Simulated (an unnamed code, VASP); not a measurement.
# Al2O3 (amorphous Al2O3): VASP beside the unnamed code

Aim: how closely do two programs agree when they are given the same cell, functional and k mesh? The cell is taken from a series of runs on this material, whose earlier steps may have relaxed, scaled, displaced or heated it; both programs get it as it stands.

Main program and level: unnamed code; plane waves, with VASP 6.6.1 beside it; PBE.

**1. The structure**

The cell holds 155 atoms: 62 Al and 93 O. Cell: a = 12.259 Å, b = 12.259 Å, c = 12.259 Å, α = 90.0°, β = 90.0°, γ = 90.0°. As first built, before any earlier steps moved the atoms or strained the cell (in the runner's words): 155 atoms (62 Al, 93 O) placed at random at 2.85 g/cm^3, melted at 5000 K for 10 ps at fixed volume with the Morse and Coulomb pair potential with partial charges (Pedone, Malavasi, Menziani, Cormack and Segre, J. Phys. Chem. B 110, 11780 (2006)). Quenched from 5000 K to 300 K at 20 K/ps and fixed volume, held 5 ps, then minimised at fixed cell.

**2. VASP: single point, PBE**

A single point takes one fixed geometry, so differences don't come from the geometry; what else differs is listed under the comparison.

Lines of VASP's logs that name or quote its potential files are left out.

File INCAR:

```
SYSTEM = Al2O3
PREC = Accurate
ENCUT = 600
EDIFF = 1E-06
NELM = 120
ISMEAR = 0
SIGMA = 0.01
LREAL = Auto
ALGO = Normal
GGA = PE
NBANDS = 480
LORBIT = 11
LWAVE = .FALSE.
LCHARG = .FALSE.
ISIF = 2
LASPH = .TRUE.
GGA_COMPAT = .FALSE.
EFERMI = MIDGAP
```

File POSCAR:

```
Al2O3
1.0
   12.2588000000      0.0000000000      0.0000000000
    0.0000000000     12.2588000000      0.0000000000
    0.0000000000      0.0000000000     12.2588000000
Al O
62 93
Direct
    0.9297400000      0.9976500000      0.3714100000
    0.4012100000      0.7805600000      0.8976100000
    0.0220200000      0.5295500000      0.2429800000
    0.8715500000      0.3507800000      0.6491400000
    0.2379600000      0.6278900000      0.0193300000
    0.0635700000      0.3253600000      0.3873500000
    0.9410400000      0.1913700000      0.1796700000
    0.8842300000      0.8274600000      0.5796300000
    0.7320400000      0.6002800000      0.9684000000
    0.8418700000      0.5997100000      0.7708200000
    0.5109600000      0.0598400000      0.7159800000
    0.9879600000      0.5836500000      0.9882800000
    0.8127500000      0.6070700000      0.2049000000
    0.0851900000      0.2405200000      0.6436200000
    0.3663200000      0.5597800000      0.3783900000
    0.1393200000      0.0954600000      0.2207300000
    0.0709700000      0.4648800000      0.7825500000
    0.3252000000      0.2137700000      0.6604000000
    0.9014900000      0.0958900000      0.9361900000
    0.2987000000      0.9934500000      0.5710700000
    0.6403100000      0.4296800000      0.1708500000
    0.8757100000      0.5056900000      0.4544500000
    0.7915700000      0.0232600000      0.1786500000
    0.5153600000      0.3376200000      0.6527500000
    0.4095800000      0.7496500000      0.1981300000
    0.6786200000      0.2007200000      0.2398500000
    0.1333400000      0.8489400000      0.7031200000
    0.5296900000      0.9771300000      0.2016000000
    0.2424600000      0.3711400000      0.2108100000
    0.2642900000      0.6143800000      0.7782900000
[... 119 atom lines left out ...]
    0.2113100000      0.0451500000      0.1041800000
    0.4307400000      0.7925400000      0.7598400000
    0.4182100000      0.3582300000      0.8943600000
    0.8824500000      0.0745600000      0.0785800000
    0.8285900000      0.9560200000      0.6356400000
    0.6597200000      0.0762600000      0.7513300000
```

File KPOINTS:

```
Automatic mesh
0
Gamma
1 1 1
0 0 0
```

PAW data sets: Al and O (PBE family, release 64).

Started as:

```sh
$ export OMP_NUM_THREADS=3
$ mpirun -np 1 vasp_gam
```

Numbers of over 12 decimals in the logs are rounded to 6 here.

What it wrote:

```text
[banner, memory and clock lines left out]
running    1 mpi-ranks, on    1 nodes
[...]
Offloading initialized ...    1 GPUs detected
[...]
LDA part: xc-table for (Slater+PW92), standard interpolation
 POSCAR, INCAR and KPOINTS ok, starting setup
[...]
entering main loop
       N       E                     dE             d eps       ncg     rms          rms(c)
DAV:   1     0.681374739316E+04    0.68137E+04   -0.46641E+05   976   0.170E+03
DAV:   2    -0.664699434400E+03   -0.74784E+04   -0.72186E+04  1192   0.376E+02
DAV:   3    -0.129328541082E+04   -0.62859E+03   -0.62397E+03  1136   0.114E+02
DAV:   4    -0.130622003552E+04   -0.12935E+02   -0.12881E+02  1136   0.178E+01
[...]
DAV:  18    -0.113944004286E+04   -0.29762E-06   -0.21561E-05  1112   0.813E-03    0.131E-02
DAV:  19    -0.113944004093E+04    0.19267E-05   -0.10540E-05  1048   0.624E-03    0.707E-03
DAV:  20    -0.113944004106E+04   -0.12896E-06   -0.59499E-06  1104   0.445E-03
   1 F= -.11394400E+04 E0= -.11394400E+04  d E =0.000000E+00
```

From OUTCAR (step 2):

```text
  FREE ENERGIE OF THE ION-ELECTRON SYSTEM (eV)
  ---------------------------------------------------
  free  energy   TOTEN  =     -1139.4400410618 eV

  energy  without entropy=    -1139.4400410618  energy(sigma->0) =    -1139.44004106

[... 1 further part left out ...]
```

The run ends at a pressure of -1.11 GPa, with forces up to 2.0 eV/Å.

**3. The unnamed code: single point, PBE**

The unnamed code runs on its PAW soft_1 files.

The same cell, functional and mesh now go to the unnamed code, which takes its cutoff from its data sets.

File input.yaml:

```yaml
crystal:
  lattice:
    - [12.2588, 0.0, 0.0]
    - [0.0, 12.2588, 0.0]
    - [0.0, 0.0, 12.2588]
  atoms:
    - { symbol: Al, position: [0.92974, 0.99765, 0.37141] }
    - { symbol: Al, position: [0.40121, 0.78056, 0.89761] }
    - { symbol: Al, position: [0.02202, 0.52955, 0.24298] }
    - { symbol: Al, position: [0.87155, 0.35078, 0.64914] }
    - { symbol: Al, position: [0.23796, 0.62789, 0.01933] }
    - { symbol: Al, position: [0.06357, 0.32536, 0.38735] }
    - { symbol: Al, position: [0.94104, 0.19137, 0.17967] }
    - { symbol: Al, position: [0.88423, 0.82746, 0.57963] }
    - { symbol: Al, position: [0.73204, 0.60028, 0.9684] }
    - { symbol: Al, position: [0.84187, 0.59971, 0.77082] }
    - { symbol: Al, position: [0.51096, 0.05984, 0.71598] }
    - { symbol: Al, position: [0.98796, 0.58365, 0.98828] }
    - { symbol: Al, position: [0.81275, 0.60707, 0.2049] }
    - { symbol: Al, position: [0.08519, 0.24052, 0.64362] }
    - { symbol: Al, position: [0.36632, 0.55978, 0.37839] }
    - { symbol: Al, position: [0.13932, 0.09546, 0.22073] }
    - { symbol: Al, position: [0.07097, 0.46488, 0.78255] }
    - { symbol: Al, position: [0.3252, 0.21377, 0.6604] }
    - { symbol: Al, position: [0.90149, 0.09589, 0.93619] }
    - { symbol: Al, position: [0.2987, 0.99345, 0.57107] }
    - { symbol: Al, position: [0.64031, 0.42968, 0.17085] }
    - { symbol: Al, position: [0.87571, 0.50569, 0.45445] }
    - { symbol: Al, position: [0.79157, 0.02326, 0.17865] }
    - { symbol: Al, position: [0.51536, 0.33762, 0.65275] }
    - { symbol: Al, position: [0.40958, 0.74965, 0.19813] }
    - { symbol: Al, position: [0.67862, 0.20072, 0.23985] }
    - { symbol: Al, position: [0.13334, 0.84894, 0.70312] }
    - { symbol: Al, position: [0.52969, 0.97713, 0.2016] }
    - { symbol: Al, position: [0.24246, 0.37114, 0.21081] }
    - { symbol: Al, position: [0.26429, 0.61438, 0.77829] }
[... 119 atom lines left out ...]
    - { symbol: O, position: [0.21131, 0.04515, 0.10418] }
    - { symbol: O, position: [0.43074, 0.79254, 0.75984] }
    - { symbol: O, position: [0.41821, 0.35823, 0.89436] }
    - { symbol: O, position: [0.88245, 0.07456, 0.07858] }
    - { symbol: O, position: [0.82859, 0.95602, 0.63564] }
    - { symbol: O, position: [0.65972, 0.07626, 0.75133] }
kpoints:
  mp_grid: { grid: [1, 1, 1] }
hamiltonian:
  xc: pbe
  pseudopotentials: { kind: paw, paw: { folder: soft_1 } }
scf:
  occupations: { method: fixed }
output:
  forces: true
  stress: true
  populations: true
  dos:
    method: { smearing: { sigma: 0.15 } }
    de: 0.1
    projected: { site_lists: { Al: [Al], O: [O] } }
  eigenvalues: true
```

Started as:

```sh
$ dft run input.yaml --threads 4 --pin off --max-ram 8192MiB --backend cpu --events-out ev --progress --plain --runs-dir out
```

What it wrote:

```text
Engine: dft, aarch64-unknown-linux-gnu
Pseudopotentials: kind: paw
Pseudopotential: Al, paw, valence charge 3, recommended cutoff 420 eV (normal), soft_1/Al.paw
Pseudopotential: O, paw, valence charge 6, recommended cutoff 420 eV (normal), soft_1/O.paw
Functional definition: PBE
  parameter kappa = 0.804
  parameter beta = 0.066725
  exchange = pbe_x(kappa = kappa, mu = beta*pi^2/3)
  correlation = pbe_c(beta = beta)
Crystal: 155 atoms, lattice volume = 1842.230 Å³
Basis set: ecut = 420 eV, 36041 PW (Γ), exchange–correlation on 180×180×180 points (8 copies of the dense FFT grid, shifted against one another)
Bands: 527, of which v1, the nominal top of the filled ones, is band 372 counted from 1 (371 counted from 0)
Symmetry: 1 space group operations
Space group: P1 (ITA 1), of the structure as read, at distance tolerance 1.2e-4 Å
k-points: 1
Non-local potential: Al, projectors of the file, l = 0: 2, l = 1: 2, l = 2: 1
Non-local potential: O, projectors of the file, l = 0: 2, l = 1: 2, l = 2: 1
PAW form: soft (Blöchl's): semilocal exchange-correlation on the pseudo side does not see the compensation charge
PAW one-centre angular grid: Al, 110 points (default); XC on 64 Gauss nodes
PAW one-centre angular grid: O, 110 points (default); XC on 64 Gauss nodes
Initial density: superposition of atomic densities (chi_scale 0.1, normalization cell, long waves kept (reshape's long-wave potential 0.09 eV rms))
Initial wavefunctions: pseudopotential atomic-orbital guess
Functional: x = pbe(κ = 0.804, μ = 0.219515), c = pbe(β = 0.066725)
SCF iter   1: F=—  HF=-86389.950181 eV  |F-HF|=—  |Δ(HF+E_count)|=         —  Δρ=1.24e-1  dr2=2.97e2  ethr=3.10e-3  ⟨swp⟩=5.0  Hψ=1803  notcnv=0  defer=151
preconditioner: auto → Resta (q_TF=auto, 2.346 Å⁻¹)  ε∞=3.0  [insulator: Δε(μ)=4.929 eV  Ē_g=16.682 eV  n_scr=388 (ndim 8)  ℏωp=23.6 eV  f_vac=0.033  ε∞_Penn≈3.0]
SCF iter   2: F=—  HF=-86312.306045 eV  |F-HF|=—  |Δ(HF+E_count)|=    7.76e1  Δρ=4.53e-2  dr2=1.91e1  ethr=3.10e-3  ⟨swp⟩=3.0  Hψ=1005  notcnv=0  defer=151
SCF iter   3: F=—  HF=-86309.539160 eV  |F-HF|=—  |Δ(HF+E_count)|=    2.77e0  Δρ=2.20e-2  dr2=6.50e0  ethr=2.57e-3  ⟨swp⟩=2.0  Hψ=611  notcnv=0  defer=151
SCF iter   4: F=—  HF=-86309.351546 eV  |F-HF|=—  |Δ(HF+E_count)|=   1.88e-1  Δρ=5.91e-3  dr2=5.07e-1  ethr=8.74e-4  ⟨swp⟩=3.0  Hψ=671  notcnv=0  defer=153
SCF iter   5: F=—  HF=-86309.292341 eV  |F-HF|=—  |Δ(HF+E_count)|=   5.92e-2  Δρ=1.66e-3  dr2=5.07e-2  ethr=6.81e-5  ⟨swp⟩=2.0  Hψ=902  notcnv=0  defer=153
SCF iter   6: F=—  HF=-86309.342319 eV  |F-HF|=—  |Δ(HF+E_count)|=   5.00e-2  Δρ=6.52e-4  dr2=8.05e-3  ethr=6.82e-6  ⟨swp⟩=3.0  Hψ=675  notcnv=0  defer=153
SCF iter   7: F=—  HF=-86309.346760 eV  |F-HF|=—  |Δ(HF+E_count)|=   4.44e-3  Δρ=3.79e-4  dr2=2.27e-3  ethr=1.08e-6  ⟨swp⟩=2.0  Hψ=752  notcnv=0  defer=153
SCF iter   8: F=—  HF=-86309.346924 eV  |F-HF|=—  |Δ(HF+E_count)|=   1.64e-4  Δρ=7.53e-5  dr2=1.24e-4  ethr=3.05e-7  ⟨swp⟩=2.0  Hψ=727  notcnv=0  defer=153
SCF iter   9: F=—  HF=-86309.347038 eV  |F-HF|=—  |Δ(HF+E_count)|=   1.14e-4  Δρ=5.89e-5  dr2=5.10e-5  ethr=1.67e-8  ⟨swp⟩=2.0  Hψ=748  notcnv=0  defer=153
SCF iter  10: F=—  HF=-86309.350734 eV  |F-HF|=—  |Δ(HF+E_count)|=   3.70e-3  Δρ=1.42e-5  dr2=4.06e-6  ethr=6.86e-9  ⟨swp⟩=2.0  Hψ=829  notcnv=0  defer=149
SCF iter  11: F=—  HF=-86309.350734 eV  |F-HF|=—  |Δ(HF+E_count)|=   6.12e-8  Δρ=4.62e-6  dr2=5.25e-7  ethr=5.45e-10  ⟨swp⟩=2.0  Hψ=661  notcnv=0  defer=149
SCF iter  12: F=—  HF=-86309.350734 eV  |F-HF|=—  |Δ(HF+E_count)|=   1.70e-7  Δρ=5.23e-6  dr2=3.81e-7  ethr=1.34e-11  ⟨swp⟩=18.0  Hψ=3730  notcnv=0
SCF iter  13: F=-86309.350734 eV  HF=-86309.350734 eV  |F-HF|=8.47e-9  |Δ(HF+E_count)|=   8.98e-8  Δρ=9.07e-7  dr2=1.44e-8  ethr=1.34e-11  ⟨swp⟩=2.0  Hψ=1574  notcnv=0
SCF 1 converged in 13 iterations: F = -86309.350734 eV  dr2 = 1.44e-8
  greatest PAW one-centre occupation: 0.863 electrons in one spin orbital (limit 2), on the O atom at site 119 (counted from 0), in its partial waves of l = 0
SCF converged after 13 iterations
Free energy (F): -86309.350734 eV
Harris-Foulkes:  -86309.350734 eV  (|F-HF|=8.47e-9)
Internal energy: -86309.350734 eV  (E = F + TS)
E sigma→0 (E₀):  -86309.350734 eV
Fermi energy:    5.606547 eV
--- Per-component energies (eV) ---
  E_band       = -1782.985122
  E_kinetic    = 17454.030374
  E_local      = -44574.804797  (includes V_loc(G=0)·N_el)
  E_nonlocal   = 5463.604737
  E_hartree    = 17309.193922
  E_xc         = -9091.753233
  E_vxc        = -10430.358486  (∫ρ·V_xc dr)
  E_paw        = -44292.684443  (= ΣΔE_a)
  E_vpaw       = -4313.917363  (= ΣTr[D̂ρ^β])
  E_aug_tail   = 0.072967  (compensation charges beyond the density's cutoff)
  E_ewald      = -28577.010262
  E_smearing   = -0.000000  (= −TS)
  E_closure    = 0.000000  (closes the sum)
  Σ components = -86309.350734   (vs F -86309.350734, Δ=0.00e0)
[...]
-0.399746       0.665037      -0.640814
  P = ⅓ Tr σ = -0.8182 GPa (-8.182 kbar)
--- Band table (eV) ---
  k-point 0: bands = [... 368 lower, 4.4237, 4.5774, 5.2301, 5.6065, 7.7043, 9.0863, 9.1696, 9.2754, ... 151 higher]
--- Löwdin populations: 155 sites ---
  site symbol       q [e]
     0     Al      1.6213
     1     Al      1.6722
     2     Al      1.6481
     3     Al      1.6372
     4     Al      1.6471
     5     Al      1.6482
     6     Al      1.6978
     7     Al      1.6611
     8     Al      1.6488
     9     Al      1.6473
    10     Al      1.6627
    11     Al      1.6403
    12     Al      1.6137
    13     Al      1.6550
    14     Al      1.6068
    15     Al      1.6355
    16     Al      1.6672
    17     Al      1.6395
    18     Al      1.6249
    19     Al      1.6106
    20     Al      1.6534
    21     Al      1.6688
    22     Al      1.6008
    23     Al      1.6442
[...]
147      O      6.8523
   148      O      6.8730
   149      O      6.8324
   150      O      6.8637
   151      O      6.8551
   152      O      6.8289
   153      O      6.8228
   154      O      6.8299
  spilling = 0.008320 (of n_electrons = 744.000000)
```

The job ended after 59 s (4 threads of Arm Neoverse V1, shared host; peak memory 2.7 GiB).

**4. Differences**

Known differences besides the potentials themselves: fixed occupations in the unnamed code, narrow Gaussian smearing in VASP; the cutoff is 420 eV in the unnamed code and 600 eV in VASP (PREC = Accurate, projectors in real space). Total energies have different zeros and are not compared.

The two programs side by side:

```
              quantity  unnamed  VASP  difference
        pressure (GPa)   -0.82  -1.11       +0.29
gap on the k mesh (eV)   2.098  2.085      +0.013
```

Forces on 10 of the 155 atoms, those with the largest forces and the largest differences (eV/Å; atoms numbered as in POSCAR):

```
atom        unnamed x, y, z           VASP x, y, z
 Al2    0.193, 0.120, 0.043    0.157, 0.110, 0.047
Al12  -0.023, -0.029, 0.016  -0.054, -0.018, 0.016
Al33   -0.004, 0.292, 0.938    0.006, 0.281, 0.927
Al45   -0.045, 0.450, 0.125   -0.018, 0.431, 0.124
Al49  -0.559, -1.621, 0.689  -0.556, -1.605, 0.703
Al50   1.134, 0.147, -0.189   1.134, 0.138, -0.190
Al60   0.447, 1.924, -0.102   0.436, 1.915, -0.097
 O71   0.589, 0.342, -0.325   0.573, 0.347, -0.321
 O76  0.291, -0.585, -0.226  0.287, -0.583, -0.223
O146  -0.592, 0.293, -0.532  -0.581, 0.300, -0.524
```

The forces differ by 7.8 meV/Å r.m.s., which is 3.7 % of the r.m.s. force of 0.210 eV/Å (both taken over all components). A gap on the mesh is an upper bound, since the band edges may lie between its points.

**5. Summary of results**

```json
{
  "r.m.s. force difference (single point, PBE)": "3.7 % of the r.m.s. force"
}
```

What this shows: The r.m.s. force difference is 3.7 % of the r.m.s. force (single point, PBE), beyond the 3 % picked in this series as the mark of a large difference. How closely two codes agree says nothing of how well the functional describes the real material.

[Lines on the potential files, build, host, timing and source positions are cut from VASP's logs without a mark.]

[Logs are printed without paths, hosts, clocks, repeated set-up lines and the standing remarks that a program may print on its own settings, such as how far it seeks lower states.]

[Hosts, paths, dates, database ids (printed as entryN), source tags and the programs' standing remarks are cut or masked in the printed files.]

[VASP runs that did not converge can be left out without a line of their own.]
